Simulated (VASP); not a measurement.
# TeAs (Fm-3m) in VASP: notebook

Runs on TeAs. Level: PBEsol. Tasks: single point.

Everything below comes from runs of VASP 6.6.1. Logs are shortened: lines on timing, memory, paths and dates and some standing lists are left out, and cuts for length are marked.

## Step 1: The cell of the first run

Symmetry: Fm-3m, No. 225, cubic system. Conventional cell: a = 5.845 Å, b = 5.845 Å, c = 5.845 Å, α = 90.00°, β = 90.00°, γ = 90.00°. Te (site symmetry m-3m) has 6 As at 2.92 Å within 3.8 Å. Within 3.8 Å of As (site symmetry m-3m) lie 6 Te at 2.92 Å.

## Step 2: Single point, PBEsol

The input, INCAR:

```
PREC = Accurate
ENCUT = 500
EDIFF = 1E-6
ISMEAR = 0
SIGMA = 0.02
LREAL = False
LASPH = True
NELM = 120
ALGO = Normal
ISIF = 2
LWAVE = False
LCHARG = False
GGA = PS
NBANDS = 12
GGA_COMPAT = False
```

The input, KPOINTS:

```
regular mesh
0
Gamma
  4 4 4
```

The input, POSCAR:

```
TeAs
1.0
    4.1329836727      0.0000000000      0.0000000000
    2.0664918363      3.5792688539      0.0000000000
    2.0664918363      1.1930896180      3.3745670378
Te As
1 1
Direct
    0.5000000000      0.5000000000      0.5000000000
    0.0000000000      0.0000000000      0.0000000000
```

Potentials or basis: VASP PAW PBE potentials, release 64 (Te, As).

Started as:

```bash
cat potpaw_PBE.64/Te/POTCAR potpaw_PBE.64/As/POTCAR > POTCAR
mpirun -np 1 vasp_std > vasp.out
```

OUTCAR:

```text
PREC = Accurate
   ENCUT = 500
   EDIFF = 1E-6
   ISMEAR = 0
   LREAL = False
   LASPH = True
   NELM = 120
   ISIF = 2
   GGA = PS

 ion  position               nearest neighbor table
   1  0.500  0.500  0.500-   2 2.92   2 2.92   2 2.92   2 2.92   2 2.92   2 2.92
   2  0.000  0.000  0.000-   1 2.92   1 2.92   1 2.92   1 2.92   1 2.92   1 2.92

  LATTYP: Found a face centered cubic cell.
 ALAT       =     5.8449215629

  Lattice vectors:

 A1 = (   4.1329836727,   0.0000000000,   0.0000000000)
 A2 = (   2.0664918363,   3.5792688539,   0.0000000000)
 A3 = (   2.0664918363,   1.1930896180,   3.3745670378)

Analysis of symmetry for initial positions (statically):
=====================================================================
 Subroutine PRICEL returns:
 Original cell was already a primitive cell.

 Routine SETGRP: Setting up the symmetry group for a
 face centered cubic supercell.

 Subroutine GETGRP returns: Found 48 space group operations
 (whereof 48 operations were pure point group operations)
 out of a pool of 48 trial point group operations.

The static configuration has the point symmetry O_h .

Analysis of symmetry for dynamics (positions and initial velocities):
=====================================================================
 Subroutine PRICEL returns:
 Original cell was already a primitive cell.

 Routine SETGRP: Setting up the symmetry group for a
 face centered cubic supercell.

 Subroutine GETGRP returns: Found 48 space group operations
 (whereof 48 operations were pure point group operations)
 out of a pool of 48 trial point group operations.

The dynamic configuration has the point symmetry O_h .

 Subroutine INISYM returns: Found 48 space group operations
 (whereof 48 operations are pure point group operations),
 and found     1 'primitive' translations

----------------------------------------------------------------------------------------

                                     Primitive cell

  volume of cell :      49.9202

  direct lattice vectors                    reciprocal lattice vectors
     4.132983673  0.000000000  0.000000000     0.241955952 -0.139693334 -0.098778104
     2.066491836  3.579268854  0.000000000     0.000000000  0.279386668 -0.098778104
     2.066491836  1.193089618  3.374567038     0.000000000  0.000000000  0.296334312

  length of vectors
     4.132983673  4.132983673  4.132983673     0.296334312  0.296334312  0.296334312

  position of ions in fractional coordinates (direct lattice)
     0.500000000  0.500000000  0.500000000
     0.000000000  0.000000000  0.000000000

[... 69 lines left out ...]
   PSTRESS=    0.0 pullay stress
   NELECT =      11.0000    total number of electrons
   NUPDOWN=      -1.0000    fix difference up-down
   EMIN   =  10.00;   EMAX   =-10.00  energy-range for DOS
   EFERMI =   0.00;   METHOD = LEGACY
   ISMEAR =     0;   SIGMA  =   0.02  broadening in eV -4-tet -1-fermi 0-gaus
   EFERMI_NEDOS =   21; number of points for ismear=-14 and -15
   IALGO  =     38    algorithm
   IMIX   =      4    mixing-type and parameters
     AMIX     =   0.40;   BMIX     =  1.00
     AMIX_MAG =   1.60;   BMIX_MAG =  1.00
  volume/ion in A,a.u.               =      24.96       168.44
  Fermi-wavevector in a.u.,A,eV,Ry     =   0.988812  1.868584 13.303084  0.977749
  Thomas-Fermi vector in A             =   2.120366
   LORBIT       =      0    0 simple, 1 ext, 2 COOP (PROOUT), +10 PAW based schemes
   GGA     = PS    functional components
   LHFCALC =     F    Hartree Fock is set to
   AEXX    =    0.0000 exact exchange contribution
   IVDW    =     0    specifies the selected vdW correction
   LEPSILON=     F    determine dielectric tensor
   LRPA    =     F    only Hartree local field effects (RPA)
 non-spin polarized calculation
 Gauss-broadening in eV      SIGMA  =   0.02
  energy-cutoff  :      500.00
  volume of cell :       49.92
 maximum number of plane-waves:      1283
   NGX = 15   NGY = 15   NGZ = 15

 number of electron      11.0000000 magnetization

 Free energy of the ion-electron system (eV)
  ---------------------------------------------------
  ext. energy  EPLUGINS =         0.00000000
  ---------------------------------------------------
  free energy    TOTEN  =        -8.56348999 eV

  energy without entropy =       -8.56216495  energy(sigma->0) =       -8.56282747

 E-fermi :   7.2276     XC(G=0): -10.1133

 val. band max:        6.5011556800   @ k =  -0.2500   0.2500   0.0000
 cond. band min:       7.2412585339   @ k =  -0.2500   0.2500   0.0000
 fundamental gap:      0.7401028538
 Fermi energy:         7.2275771269

 k-point     1 :       0.0000    0.0000    0.0000
  band No.  band energies     occupation
      1      -7.7424      2.00000
      2       0.0509      2.00000
      3       4.1684      2.00000
      4       4.1684      2.00000
      5       4.1684      2.00000
      6       9.2817      0.00000
      7       9.2817      0.00000
      8       9.2817      0.00000
      9      11.6636      0.00000
     10      11.6636      0.00000
     11      11.6636      0.00000
     12      13.8369      0.00000
[... 91 lines left out ...]
 k-point     8 :      -0.2500    0.5000    0.2500
  band No.  band energies     occupation
      1      -4.6346      2.00000
      2      -4.0137      2.00000
      3       0.9019      2.00000
      4       0.9019      2.00000
      5       5.7221      2.00000
      6       6.2308      2.00000
      7      11.8392      0.00000
      8      11.8392      0.00000
      9      12.1734      0.00000
     10      12.1734      0.00000
     11      17.7073      0.00000
     12      18.4042      0.00000

------------------------ aborting loop because EDIFF is reached ----------------------------------------

  FORCE on cell =-STRESS in cart. coord.  units (eV):
  Direction    XX          YY          ZZ          XY          YZ          ZX
  --------------------------------------------------------------------------------------
  -------------------------------------------------------------------------------------
  Total        0.0415970      0.0415970      0.0415970     -0.0000000      0.0000000     -0.0000000
  in kB        1.3350457      1.3350457      1.3350457     -0.0000000      0.0000000     -0.0000000
  external PRESSURE =       1.3350457 kB  Pullay stress =       0.0000000 kB

 VOLUME and BASIS-vectors are now :
 -----------------------------------------------------------------------------
  energy-cutoff  :      500.00
  volume of cell :       49.92
      direct lattice vectors                 reciprocal lattice vectors
     4.132983673  0.000000000  0.000000000     0.241955952 -0.139693334 -0.098778104
     2.066491836  3.579268854  0.000000000     0.000000000  0.279386668 -0.098778104
     2.066491836  1.193089618  3.374567038     0.000000000  0.000000000  0.296334312

 POSITION                                       TOTAL-FORCE (eV/Angst)
 -----------------------------------------------------------------------------------
      4.13298      2.38618      1.68728         0.000000     -0.000000      0.000000
      0.00000      0.00000      0.00000        -0.000000      0.000000      0.000000
 -----------------------------------------------------------------------------------
    total drift:                                0.000000     -0.000000     -0.000000

  FREE ENERGIE OF THE ION-ELECTRON SYSTEM (eV)
  ---------------------------------------------------
  free  energy   TOTEN  =        -8.5634899873 eV

  energy  without entropy=       -8.5621649526  energy(sigma->0) =       -8.56282747
```

Wall time 9.3 s (1 thread of Intel Xeon 8259CL, shared host); peak memory 0.16 GiB.

What came out:

```
Free energy : -8.5635 eV
Pressure    : 0.1 GPa
```

Caveat: the k points lie up to 0.47 Å⁻¹ apart; the PAW data sets were made with another functional, which shifts forces and pressure a little; spin-orbit coupling is left out, which moves the levels of the heavy elements.

## Step 3: Single point, PBEsol

This run uses another cell than the first one, of 26.14 Å³/atom, 1.047 times its volume.

The input, INCAR:

```
PREC = Accurate
ENCUT = 500
EDIFF = 1E-6
ISMEAR = 0
SIGMA = 0.02
LREAL = F
LASPH = T
NELM = 120
ALGO = Normal
ISIF = 2
LWAVE = F
LCHARG = F
GGA = PS
NBANDS = 12
GGA_COMPAT = F
```

KPOINTS is that of step 2.

The input, POSCAR:

```
TeAs
1.0
    4.1969150000      0.0000000000      0.0000000000
    2.0984575000      3.6346350075      0.0000000000
    2.0984575000      1.2115450025      3.4267667479
Te As
1 1
Direct
    0.5000000000      0.5000000000      0.5000000000
    0.0000000000      0.0000000000      0.0000000000
```

Potentials or basis: VASP PAW PBE potentials, release 64 (Te, As).

Started as:

```bash
cat potpaw_PBE.64/Te/POTCAR potpaw_PBE.64/As/POTCAR > POTCAR
mpirun -np 1 vasp_std > vasp.out
```

Wall time 7.5 s (1 thread of Intel Xeon 8259CL, shared host); peak memory 0.17 GiB.

It converged, with:

- Free energy: -8.5413 eV
- Pressure: -3.0 GPa

Levels at points of the mesh, in eV from the Fermi level:
| k point | band 1 | band 2 | band 3 | band 4 | band 5 | band 6 | band 7 | band 8 | band 9 | band 10 |
| --- | --- | --- | --- | --- | --- | --- | --- | --- | --- | --- |
| (0.00, 0.00, 0.00) | -14.48 | -7.30 | -2.83 | -2.83 | -2.83 | 2.05 | 2.05 | 2.05 | 4.65 | 4.65 |
| (0.50, 0.00, 0.00) | -12.13 | -11.56 | -1.96 | -1.96 | -1.58 | -1.48 | -1.48 | -0.84 | 8.04 | 8.44 |
| (0.50, 0.50, 0.00) | -12.22 | -9.78 | -6.72 | -4.69 | -4.69 | 1.84 | 3.79 | 3.79 | 5.42 | 8.90 |

Caveat: the k points lie up to 0.46 Å⁻¹ apart; the PAW data sets were made with another functional, which shifts forces and pressure a little; spin-orbit coupling is left out, which moves the levels of the heavy elements.
